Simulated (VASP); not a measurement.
# CaPb (P4/mmm) in VASP: further runs

Runs on CaPb. Level: PBEsol. Tasks: single point.

Everything below comes from runs of VASP 6.6.1. Logs are shortened: lines on timing, memory, paths and dates and some standing lists are left out, and cuts for length are marked.

### Step 1. The cell of the first run

Symmetry: P4/mmm, No. 123, tetragonal system. The conventional cell has a = 3.587 Å, b = 3.587 Å, c = 4.794 Å, α = 90.00°, β = 90.00°, γ = 90.00°. Within 4.6 Å of Ca (site symmetry 4/mmm) lie 8 Pb at 3.49 Å and 4 Ca at 3.59 Å. Within 4.6 Å of Pb (site symmetry 4/mmm) lie 8 Ca at 3.49 Å and 4 Pb at 3.59 Å.

### Step 2. Single point, PBEsol (30.84 Å³/atom)

File INCAR:

```
PREC = Accurate ; ENCUT = 520
EDIFF = 1E-6 ; ISMEAR = 0
SIGMA = 0.15 ; LREAL = F
LASPH = T ; NELM = 60
ALGO = Fast ; ISIF = 2
LWAVE = F ; LCHARG = F
GGA = PS ; NBANDS = 19
```

File KPOINTS:

```
Automatic mesh
0
Gamma
  14 14 12
```

File POSCAR:

```
CaPb
1.0
    3.5869991345      0.0000000000      0.0000000000
    0.0000000000      3.5869991345      0.0000000000
    0.0000000000      0.0000000000      4.7936656434
Ca Pb
1 1
Direct
    0.0000000000      0.0000000000      0.0000000000
    0.5000000000      0.5000000000      0.5000000000
```

Potentials or basis: VASP PAW PBE potentials, release 64 (Ca_sv, Pb_d).

Launch:

```sh
$ cat potpaw_PBE.64/Ca_sv/POTCAR potpaw_PBE.64/Pb_d/POTCAR > POTCAR
$ mpirun -np 1 vasp_std > vasp.out
```

OUTCAR:

```text
PREC = Accurate
   ENCUT = 520
   EDIFF = 1E-6
   ISMEAR = 0
   LREAL = F
   LASPH = T
   NELM = 60
   ISIF = 2
   GGA = PS

 ion  position               nearest neighbor table
   1  0.000  0.000  0.000-   2 3.49   2 3.49   2 3.49   2 3.49   2 3.49   2 3.49   2 3.49   2 3.49

   2  0.500  0.500  0.500-   1 3.49   1 3.49   1 3.49   1 3.49   1 3.49   1 3.49   1 3.49   1 3.49

  LATTYP: Found a simple tetragonal cell.
 ALAT       =     3.5869991345
 C/A-ratio  =     1.3364000000

  Lattice vectors:

 A1 = (   3.5869991345,   0.0000000000,   0.0000000000)
 A2 = (   0.0000000000,   3.5869991345,   0.0000000000)
 A3 = (   0.0000000000,   0.0000000000,   4.7936656434)

Analysis of symmetry for initial positions (statically):
=====================================================================
 Subroutine PRICEL returns:
 Original cell was already a primitive cell.

 Routine SETGRP: Setting up the symmetry group for a
 simple tetragonal supercell.

 Subroutine GETGRP returns: Found 16 space group operations
 (whereof 16 operations were pure point group operations)
 out of a pool of 16 trial point group operations.

The static configuration has the point symmetry D_4h.

Analysis of symmetry for dynamics (positions and initial velocities):
=====================================================================
 Subroutine PRICEL returns:
 Original cell was already a primitive cell.

 Routine SETGRP: Setting up the symmetry group for a
 simple tetragonal supercell.

 Subroutine GETGRP returns: Found 16 space group operations
 (whereof 16 operations were pure point group operations)
 out of a pool of 16 trial point group operations.

The dynamic configuration has the point symmetry D_4h.

 Subroutine INISYM returns: Found 16 space group operations
 (whereof 16 operations are pure point group operations),
 and found     1 'primitive' translations

----------------------------------------------------------------------------------------

                                     Primitive cell

  volume of cell :      61.6780

  direct lattice vectors                    reciprocal lattice vectors
     3.586999135  0.000000000  0.000000000     0.278784567  0.000000000  0.000000000
     0.000000000  3.586999135  0.000000000     0.000000000  0.278784567  0.000000000
     0.000000000  0.000000000  4.793665643     0.000000000  0.000000000  0.208608625

  length of vectors
     3.586999135  3.586999135  4.793665643     0.278784567  0.278784567  0.208608625

  position of ions in fractional coordinates (direct lattice)
     0.000000000  0.000000000  0.000000000
     0.500000000  0.500000000  0.500000000

  ion indices of the primitive-cell ions
   primitive index   ion index
                 1           1
                 2           2

----------------------------------------------------------------------------------------

 KPOINTS: Automatic mesh

Automatic generation of k-mesh.
 Grid dimensions read from file:
 generate k-points for:   14   14   12

 Generating k-lattice:

  Cartesian coordinates                     Fractional coordinates (reciprocal lattice)
     0.019913183  0.000000000  0.000000000     0.071428571  0.000000000  0.000000000
     0.000000000  0.019913183  0.000000000     0.000000000  0.071428571  0.000000000
     0.000000000  0.000000000  0.017384052     0.000000000  0.000000000  0.083333333

  Length of vectors
     0.019913183  0.019913183  0.017384052

  Shift w.r.t. Gamma in fractional coordinates (k-lattice)
     0.000000000  0.000000000  0.000000000

 Subroutine IBZKPT returns following result:
 ===========================================

 Found    252 irreducible k-points:

 Following reciprocal coordinates:
            Coordinates               Weight
  0.000000  0.000000  0.000000      1.000000
  0.071429  0.000000  0.000000      4.000000
  0.142857  0.000000  0.000000      4.000000
  0.214286  0.000000  0.000000      4.000000
  0.285714  0.000000  0.000000      4.000000
  0.357143  0.000000  0.000000      4.000000
[... 16 lines left out ...]
  0.285714  0.214286  0.000000      8.000000
  0.357143  0.214286  0.000000      8.000000
 [... further k-points ...]
   k-points           NKPTS =    252   k-points in BZ     NKDIM =    252   number of bands    NBANDS=     19
   number of dos      NEDOS =    301   number of ions     NIONS =      2
   total plane-waves  NPLWV =  28224
   dimension x,y,z NGX =    28 NGY =   28 NGZ =   36
   dimension x,y,z NGXF=    56 NGYF=   56 NGZF=   72
   ions per type =               1   1
   NGX,Y,Z   is equivalent  to a cutoff of  12.98, 12.98, 12.48 a.u.
   NGXF,Y,Z  is equivalent  to a cutoff of  25.95, 25.95, 24.97 a.u.
 SYSTEM =  unknown system
   PREC   = accura    normal or accurate (medium, high low for compatibility)
   ISTART =      0    job   : 0-new  1-cont  2-samecut
   ICHARG =      2    charge: 1-file 2-atom 10-const
   ISPIN  =      1    spin polarized calculation?
   LNONCOLLINEAR =      F non collinear calculations
   LSORBIT =      F    spin-orbit coupling
   LASPH  =      T    aspherical Exc in radial PAW
   ENCUT  =  520.0 eV  38.22 Ry    6.18 a.u.   6.67  6.67  8.91*2*pi/ulx,y,z
   NELM   =     60;   NELMIN=  2; NELMDL= -5     # of ELM steps
   EDIFF  = 0.1E-05   stopping-criterion for ELM
   LREAL  =      F    real-space projection
   EDIFFG = 0.1E-04   stopping-criterion for IOM
   NSW    =      0    number of steps for IOM
   IBRION =     -1    ionic relax: 0-MD 1-quasi-New 2-CG
   NFREE  =      0    steps in history (QN), initial steepest desc. (CG)
   ISIF   =      2    stress and relaxation
   ISYM   =      2    0-nonsym 1-usesym 2-fastsym
   POTIM  = 0.5000    time-step for ionic-motion
   TEBEG  =    0.0;   TEEND  =   0.0 temperature during run
   PSTRESS=    0.0 pullay stress
   NELECT =      24.0000    total number of electrons
   NUPDOWN=      -1.0000    fix difference up-down
   EMIN   =  10.00;   EMAX   =-10.00  energy-range for DOS
   EFERMI =   0.00;   METHOD = LEGACY
   ISMEAR =     0;   SIGMA  =   0.15  broadening in eV -4-tet -1-fermi 0-gaus
   EFERMI_NEDOS =   21; number of points for ismear=-14 and -15
   IALGO  =     68    algorithm
   IMIX   =      4    mixing-type and parameters
     AMIX     =   0.40;   BMIX     =  1.00
     AMIX_MAG =   1.60;   BMIX_MAG =  1.00
  volume/ion in A,a.u.               =      30.84       208.11
  Fermi-wavevector in a.u.,A,eV,Ry     =   1.195185  2.258572 19.435477  1.428467
  Thomas-Fermi vector in A             =   2.331157
   LORBIT       =      0    0 simple, 1 ext, 2 COOP (PROOUT), +10 PAW based schemes
   GGA     = PS    functional components
   LHFCALC =     F    Hartree Fock is set to
   AEXX    =    0.0000 exact exchange contribution
   IVDW    =     0    specifies the selected vdW correction
   LEPSILON=     F    determine dielectric tensor
   LRPA    =     F    only Hartree local field effects (RPA)
 non-spin polarized calculation
 RMM-DIIS sequential band-by-band and
 Gauss-broadening in eV      SIGMA  =   0.15
  energy-cutoff  :      520.00
  volume of cell :       61.68
 maximum number of plane-waves:      1696
 NGX is ok and might be reduce to    28
   NGX = 13   NGY = 13   NGZ = 17

 number of electron      24.0000003 magnetization

 Free energy of the ion-electron system (eV)
  ---------------------------------------------------
  ext. energy  EPLUGINS =         0.00000000
  ---------------------------------------------------
  free energy    TOTEN  =        -7.22573188 eV

  energy without entropy =       -7.21473312  energy(sigma->0) =       -7.22023250

 E-fermi :   4.9587     XC(G=0):  -9.5289

 val. band max:        4.9580317150   @ k =   0.2143   0.1429   0.3333
 cond. band min:       4.9596227946   @ k =   0.4286   0.2857   0.3333
 fundamental gap:      0.0015910796
 Fermi energy:         4.9586644368

 k-point     1 :       0.0000    0.0000    0.0000
  band No.  band energies     occupation
      1     -36.4882      2.00000
      2     -17.5469      2.00000
      3     -17.5126      2.00000
      4     -17.5126      2.00000
      5     -11.6324      2.00000
      6     -11.4746      2.00000
[... 11 lines left out ...]
     18       8.6888      0.00000
     19       9.3396      0.00000

 k-point     2 :       0.0714    0.0000    0.0000
  band No.  band energies     occupation
      1     -36.4875      2.00000
      2     -17.5460      2.00000
      3     -17.5222      2.00000
      4     -17.5119      2.00000
      5     -11.6250      2.00000
      6     -11.4710      2.00000
[... 11 lines left out ...]
     18       9.2846      0.00000
     19       9.4241      0.00000

 k-point     3 :       0.1429    0.0000    0.0000
  band No.  band energies     occupation
      1     -36.4854      2.00000
      2     -17.5487      2.00000
      3     -17.5434      2.00000
      4     -17.5097      2.00000
      5     -11.6058      2.00000
      6     -11.4594      2.00000
[... 11 lines left out ...]
     18       9.6566      0.00000
     19       9.7946      0.00000

 k-point     4 :       0.2143    0.0000    0.0000
  band No.  band energies     occupation
      1     -36.4824      2.00000
      2     -17.5867      2.00000
      3     -17.5397      2.00000
      4     -17.5066      2.00000
      5     -11.5823      2.00000
      6     -11.4394      2.00000
[... 11 lines left out ...]
     18      10.0074      0.00000
     19      10.0591      0.00000

 k-point     5 :       0.2857    0.0000    0.0000
  band No.  band energies     occupation
      1     -36.4791      2.00000
      2     -17.6286      2.00000
      3     -17.5356      2.00000
      4     -17.5031      2.00000
      5     -11.5624      2.00000
      6     -11.4534      2.00000
[... 11 lines left out ...]
     18      10.1705      0.00000
     19      10.4492      0.00000

 k-point     6 :       0.3571    0.0000    0.0000
  band No.  band energies     occupation
      1     -36.4761      2.00000
      2     -17.6659      2.00000
      3     -17.5318      2.00000
      4     -17.5000      2.00000
      5     -11.5491      2.00000
      6     -11.4660      2.00000
[... 11 lines left out ...]
     18      10.1610      0.00000
     19      10.9509      0.00000

 k-point     7 :       0.4286    0.0000    0.0000
  band No.  band energies     occupation
      1     -36.4740      2.00000
      2     -17.6916      2.00000
      3     -17.5292      2.00000
      4     -17.4978      2.00000
      5     -11.5419      2.00000
      6     -11.4755      2.00000
[... 11 lines left out ...]
     18      10.0610      0.00000
     19      11.4997      0.00000

 k-point     8 :       0.5000    0.0000    0.0000
  band No.  band energies     occupation
      1     -36.4733      2.00000
      2     -17.7008      2.00000
      3     -17.5283      2.00000
      4     -17.4970      2.00000
      5     -11.5396      2.00000
      6     -11.4789      2.00000
[... 256 lines left out ...]
 k-point    20 :       0.4286    0.1429    0.0000
  band No.  band energies     occupation
      1     -36.4713      2.00000
      2     -17.6864      2.00000
      3     -17.5314      2.00000
      4     -17.5248      2.00000
      5     -11.5009      2.00000
      6     -11.4919      2.00000
[... 11 lines left out ...]
     18      10.2463      0.00000
     19      10.6830      0.00000

 k-point    21 :       0.5000    0.1429    0.0000
  band No.  band energies     occupation
      1     -36.4706      2.00000
      2     -17.6955      2.00000
      3     -17.5305      2.00000
      4     -17.5239      2.00000
      5     -11.4987      2.00000
      6     -11.4953      2.00000
[... 11 lines left out ...]
     18      10.5338      0.00000
     19      10.6699      0.00000

 k-point    22 :       0.2143    0.2143    0.0000
  band No.  band energies     occupation
      1     -36.4767      2.00000
      2     -17.5820      2.00000
      3     -17.5753      2.00000
      4     -17.5317      2.00000
      5     -11.5112      2.00000
      6     -11.4687      2.00000
[... 11 lines left out ...]
     18       9.6572      0.00000
     19      11.0811      0.00000

 k-point    23 :       0.2857    0.2143    0.0000
  band No.  band energies     occupation
      1     -36.4734      2.00000
      2     -17.6197      2.00000
      3     -17.5738      2.00000
      4     -17.5271      2.00000
      5     -11.4853      2.00000
      6     -11.4809      2.00000
[... 11 lines left out ...]
     18       9.8578      0.00000
     19      11.0122      0.00000

 k-point    24 :       0.3571    0.2143    0.0000
  band No.  band energies     occupation
      1     -36.4704      2.00000
      2     -17.6559      2.00000
      3     -17.5698      2.00000
      4     -17.5230      2.00000
      5     -11.5000      2.00000
      6     -11.4667      2.00000
[... 11 lines left out ...]
     18       9.9976      0.00000
     19      10.7772      0.00000

 [... further k-points ...]
[... 5 lines left out ...]
  --------------------------------------------------------------------------------------
  -------------------------------------------------------------------------------------
  Total       -0.6972889     -0.6972889     -1.5806399      0.0000000     -0.0000000      0.0000000
  in kB      -18.1131124    -18.1131124    -41.0594616      0.0000000     -0.0000000      0.0000000
  external PRESSURE =     -25.7618955 kB  Pullay stress =       0.0000000 kB

 VOLUME and BASIS-vectors are now :
 -----------------------------------------------------------------------------
  energy-cutoff  :      520.00
  volume of cell :       61.68
      direct lattice vectors                 reciprocal lattice vectors
     3.586999135  0.000000000  0.000000000     0.278784567  0.000000000  0.000000000
     0.000000000  3.586999135  0.000000000     0.000000000  0.278784567  0.000000000
     0.000000000  0.000000000  4.793665643     0.000000000  0.000000000  0.208608625

 POSITION                                       TOTAL-FORCE (eV/Angst)
 -----------------------------------------------------------------------------------
      0.00000      0.00000      0.00000         0.000000      0.000000      0.000000
      1.79350      1.79350      2.39683         0.000000      0.000000      0.000000
 -----------------------------------------------------------------------------------
    total drift:                                0.000000      0.000000      0.000000

  FREE ENERGIE OF THE ION-ELECTRON SYSTEM (eV)
  ---------------------------------------------------
  free  energy   TOTEN  =        -7.2257318751 eV

  energy  without entropy=       -7.2147331183  energy(sigma->0) =       -7.22023250
```

Wall time 2.9 min (1 thread of Intel Xeon 6975P-C (Granite Rapids), shared host); peak memory 0.41 GiB.

What came out:

```
Free energy            : -7.2257 eV
Pressure               : -2.6 GPa
Band gap on the k mesh : zero (bands 12 and 13 overlap by 2.82 eV)
```

Caveat: the PAW data sets were made with another functional, which shifts forces and pressure a little; spin-orbit coupling is left out, which moves the levels of the heavy elements.

(Continued in part 2 of 2.)
